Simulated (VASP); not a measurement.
# MgCd3 (Pm-3m) in VASP: further runs

One crystal, MgCd3, is run at these levels: PBEsol; tasks: single point.

Everything below comes from runs of VASP 6.6.1. Logs are shortened: lines on timing, memory, paths and dates and some standing lists are left out, and cuts for length are marked.

**1. The structure**

It takes space group Pm-3m (No. 221, cubic). Conventional cell: a = 4.320 Å, b = 4.320 Å, c = 4.320 Å, α = 90.00°, β = 90.00°, γ = 90.00°. Mg (site symmetry m-3m) has 12 Cd at 3.06 Å as nearest neighbours. Cd (site symmetry 4/mmm) has 4 Mg at 3.06 Å and 8 Cd at 3.06 Å as nearest neighbours.

The cell comes from a database or a generator and needn't be the stable form of this composition.

**2. Single point, PBEsol**

The input, INCAR:

```
PREC = Accurate
ENCUT = 520
EDIFF = 1E-6
ISMEAR = 1
SIGMA = 0.15
LREAL = F
LASPH = T
NELM = 80
ALGO = Normal
ISIF = 2
LWAVE = F
LCHARG = F
GGA = PS
NBANDS = 27
```

The input, KPOINTS:

```
regular mesh
0
Gamma
  5 5 5
```

The input, POSCAR:

```
MgCd3
1.0
    4.3204763862      0.0000000000      0.0000000000
    0.0000000000      4.3204763862      0.0000000000
    0.0000000000      0.0000000000      4.3204763862
Mg Cd
1 3
Direct
    0.0000000000      0.0000000000      0.0000000000
    0.5000000000      0.5000000000      0.0000000000
    0.5000000000      0.0000000000      0.5000000000
    0.0000000000      0.5000000000      0.5000000000
```

Potentials or basis: VASP PAW PBE potentials, release 64 (Mg, Cd).

On the command line:

```console
> cat potpaw_PBE.64/Mg/POTCAR potpaw_PBE.64/Cd/POTCAR > POTCAR
> mpirun -np 1 vasp_std > vasp.out
```

OUTCAR:

```text
PREC = Accurate
   ENCUT = 520
   EDIFF = 1E-6
   ISMEAR = 1
   LREAL = F
   LASPH = T
   NELM = 80
   ISIF = 2
   GGA = PS

 ion  position               nearest neighbor table
   1  0.000  0.000  0.000-   2 3.06   3 3.06   4 3.06   3 3.06   4 3.06   2 3.06   4 3.06   4 3.06
                             2 3.06   3 3.06   3 3.06   2 3.06
   2  0.500  0.500  0.000-   1 3.06   3 3.06   4 3.06   3 3.06   4 3.06   1 3.06   3 3.06   3 3.06
                             1 3.06   4 3.06   4 3.06   1 3.06
   3  0.500  0.000  0.500-   1 3.06   2 3.06   4 3.06   1 3.06   2 3.06   2 3.06   4 3.06   2 3.06
                             1 3.06   4 3.06   1 3.06   4 3.06
   4  0.000  0.500  0.500-   1 3.06   2 3.06   3 3.06   1 3.06   2 3.06   1 3.06   3 3.06   1 3.06
                             2 3.06   3 3.06   2 3.06   3 3.06

  LATTYP: Found a simple cubic cell.
 ALAT       =     4.3204763862

  Lattice vectors:

 A1 = (   4.3204763862,   0.0000000000,   0.0000000000)
 A2 = (   0.0000000000,   4.3204763862,   0.0000000000)
 A3 = (   0.0000000000,   0.0000000000,   4.3204763862)

Analysis of symmetry for initial positions (statically):
=====================================================================
 Subroutine PRICEL returns:
 Original cell was already a primitive cell.

 Routine SETGRP: Setting up the symmetry group for a
 simple cubic supercell.

 Subroutine GETGRP returns: Found 48 space group operations
 (whereof 48 operations were pure point group operations)
 out of a pool of 48 trial point group operations.

The static configuration has the point symmetry O_h .

Analysis of symmetry for dynamics (positions and initial velocities):
=====================================================================
 Subroutine PRICEL returns:
 Original cell was already a primitive cell.

 Routine SETGRP: Setting up the symmetry group for a
 simple cubic supercell.

 Subroutine GETGRP returns: Found 48 space group operations
 (whereof 48 operations were pure point group operations)
 out of a pool of 48 trial point group operations.

The dynamic configuration has the point symmetry O_h .

 Subroutine INISYM returns: Found 48 space group operations
 (whereof 48 operations are pure point group operations),
 and found     1 'primitive' translations

----------------------------------------------------------------------------------------
[... 81 lines left out ...]
   NELM   =     80;   NELMIN=  2; NELMDL= -5     # of ELM steps
   EDIFF  = 0.1E-05   stopping-criterion for ELM
   LREAL  =      F    real-space projection
   EDIFFG = 0.1E-04   stopping-criterion for IOM
   NSW    =      0    number of steps for IOM
   IBRION =     -1    ionic relax: 0-MD 1-quasi-New 2-CG
   NFREE  =      0    steps in history (QN), initial steepest desc. (CG)
   ISIF   =      2    stress and relaxation
   ISYM   =      2    0-nonsym 1-usesym 2-fastsym
   POTIM  = 0.5000    time-step for ionic-motion
   TEBEG  =    0.0;   TEEND  =   0.0 temperature during run
   PSTRESS=    0.0 pullay stress
   NELECT =      38.0000    total number of electrons
   NUPDOWN=      -1.0000    fix difference up-down
   EMIN   =  10.00;   EMAX   =-10.00  energy-range for DOS
   EFERMI =   0.00;   METHOD = LEGACY
   ISMEAR =     1;   SIGMA  =   0.15  broadening in eV -4-tet -1-fermi 0-gaus
   EFERMI_NEDOS =   21; number of points for ismear=-14 and -15
   IALGO  =     38    algorithm
   IMIX   =      4    mixing-type and parameters
     AMIX     =   0.40;   BMIX     =  1.00
     AMIX_MAG =   1.60;   BMIX_MAG =  1.00
  volume/ion in A,a.u.               =      20.16       136.06
  Fermi-wavevector in a.u.,A,eV,Ry     =   1.273907  2.407335 22.080066  1.622839
  Thomas-Fermi vector in A             =   2.406704
   LORBIT       =      0    0 simple, 1 ext, 2 COOP (PROOUT), +10 PAW based schemes
   GGA     = PS    functional components
   LHFCALC =     F    Hartree Fock is set to
   AEXX    =    0.0000 exact exchange contribution
   IVDW    =     0    specifies the selected vdW correction
   LEPSILON=     F    determine dielectric tensor
   LRPA    =     F    only Hartree local field effects (RPA)
 non-spin polarized calculation
 Methfessel and Paxton  Order N= 1 SIGMA  =   0.15
  energy-cutoff  :      520.00
  volume of cell :       80.65
 maximum number of plane-waves:      2188
   NGX = 17   NGY = 17   NGZ = 17

 number of electron      37.9999975 magnetization

 Free energy of the ion-electron system (eV)
  ---------------------------------------------------
  ext. energy  EPLUGINS =         0.00000000
  ---------------------------------------------------
  free energy    TOTEN  =        -5.59314726 eV

  energy without entropy =       -5.58978802  energy(sigma->0) =       -5.59202751

 E-fermi :   3.4028     XC(G=0): -10.9291

 val. band max:        3.3921979355   @ k =   0.2000   0.2000   0.0000
 cond. band min:       3.4080703219   @ k =   0.4000   0.4000   0.4000
 fundamental gap:      0.0158723864
 Fermi energy:         3.4027961289

 k-point     1 :       0.0000    0.0000    0.0000
  band No.  band energies     occupation
      1      -6.6265      2.00000
      2      -6.4554      2.00000
      3      -6.4554      2.00000
      4      -6.4554      2.00000
      5      -6.2112      2.00000
      6      -6.2112      2.00000
[... 289 lines left out ...]
     26      14.1898      0.00000
     27      15.0991      0.00000

------------------------ aborting loop because EDIFF is reached ----------------------------------------

  FORCE on cell =-STRESS in cart. coord.  units (eV):
  Direction    XX          YY          ZZ          XY          YZ          ZX
  --------------------------------------------------------------------------------------
  -------------------------------------------------------------------------------------
  Total        0.8560995      0.8560995      0.8560995      0.0000000      0.0000000     -0.0000000
  in kB       17.0074781     17.0074781     17.0074781      0.0000000      0.0000000     -0.0000000
  external PRESSURE =      17.0074781 kB  Pullay stress =       0.0000000 kB

 VOLUME and BASIS-vectors are now :
 -----------------------------------------------------------------------------
  energy-cutoff  :      520.00
  volume of cell :       80.65
      direct lattice vectors                 reciprocal lattice vectors
     4.320476386  0.000000000  0.000000000     0.231455958  0.000000000  0.000000000
     0.000000000  4.320476386  0.000000000     0.000000000  0.231455958  0.000000000
     0.000000000  0.000000000  4.320476386     0.000000000  0.000000000  0.231455958

 POSITION                                       TOTAL-FORCE (eV/Angst)
 -----------------------------------------------------------------------------------
      0.00000      0.00000      0.00000         0.000000      0.000000      0.000000
      2.16024      2.16024      0.00000         0.000000      0.000000      0.000000
      2.16024      0.00000      2.16024         0.000000      0.000000      0.000000
      0.00000      2.16024      2.16024         0.000000      0.000000      0.000000
 -----------------------------------------------------------------------------------
    total drift:                                0.000000     -0.000000     -0.000000

  FREE ENERGIE OF THE ION-ELECTRON SYSTEM (eV)
  ---------------------------------------------------
  free  energy   TOTEN  =        -5.5931472598 eV

  energy  without entropy=       -5.5897880211  energy(sigma->0) =       -5.59202751
```

OSZICAR:

```text
N       E                     dE             d eps       ncg     rms          rms(c)
DAV:   1     0.286391316860E+03    0.28639E+03   -0.19851E+04   556   0.137E+03
DAV:   2     0.220676923863E+01   -0.28418E+03   -0.27489E+03   558   0.363E+02
DAV:   3    -0.594417873627E+01   -0.81509E+01   -0.81242E+01   620   0.698E+01
DAV:   4    -0.596599690293E+01   -0.21818E-01   -0.21814E-01   576   0.333E+00
DAV:   5    -0.596609722590E+01   -0.10032E-03   -0.10032E-03   589   0.217E-01    0.576E+00
DAV:   6    -0.562228707312E+01    0.34381E+00   -0.95804E-01   645   0.101E+01    0.468E+00
DAV:   7    -0.559979659391E+01    0.22490E-01   -0.55594E-02   567   0.168E+00    0.266E+00
DAV:   8    -0.559316196144E+01    0.66346E-02   -0.71102E-03   577   0.742E-01    0.135E-01
DAV:   9    -0.559314044413E+01    0.21517E-04   -0.19600E-04   573   0.109E-01    0.510E-02
DAV:  10    -0.559314722227E+01   -0.67781E-05   -0.38421E-05   600   0.470E-02    0.598E-03
DAV:  11    -0.559314725978E+01   -0.37508E-07   -0.18503E-06   482   0.115E-02
   1 F= -.55931473E+01 E0= -.55920275E+01  d E =-.335924E-02
```

stdout:

```text
POSCAR found type information on POSCAR MgCd
 POSCAR found :  2 types and       4 ions
 scaLAPACK will be used
 -----------------------------------------------------------------------------
|                                                                             |
|                                                                             |
|     You enforced a specific xc type in the INCAR file but a different       |
|     I HOPE YOU KNOW WHAT YOU ARE DOING!                                     |
|                                                                             |
 -----------------------------------------------------------------------------

 LDA part: xc-table for (Slater+PW92), standard interpolation
 POSCAR, INCAR and KPOINTS ok, starting setup
 FFT: planning ... GRIDC
 FFT: planning ... GRID_SOFT
 FFT: planning ... GRID
 WAVECAR not read
 entering main loop
```

It took 12 s on 1 thread of Intel Xeon 6975P-C, shared host; peak memory 0.18 GiB.

What came out:

- Free energy: -5.5931 eV
- Pressure: 1.7 GPa
- Band gap on the k mesh: none (metal or under the smearing width)

Levels at points of the mesh, in eV from the Fermi level:
```csv
k point,band 15,band 16,band 17,band 18,band 19,band 20,band 21,band 22,band 23,band 24
"(0.00, 0.00, 0.00)",-8.26,-8.26,-0.99,-0.99,-0.99,0.91,0.91,2.70,7.03,7.03
```

Caveat: the PAW data sets were made with another functional, which shifts forces and pressure a little.

(Part 1 of 2 ends here.)
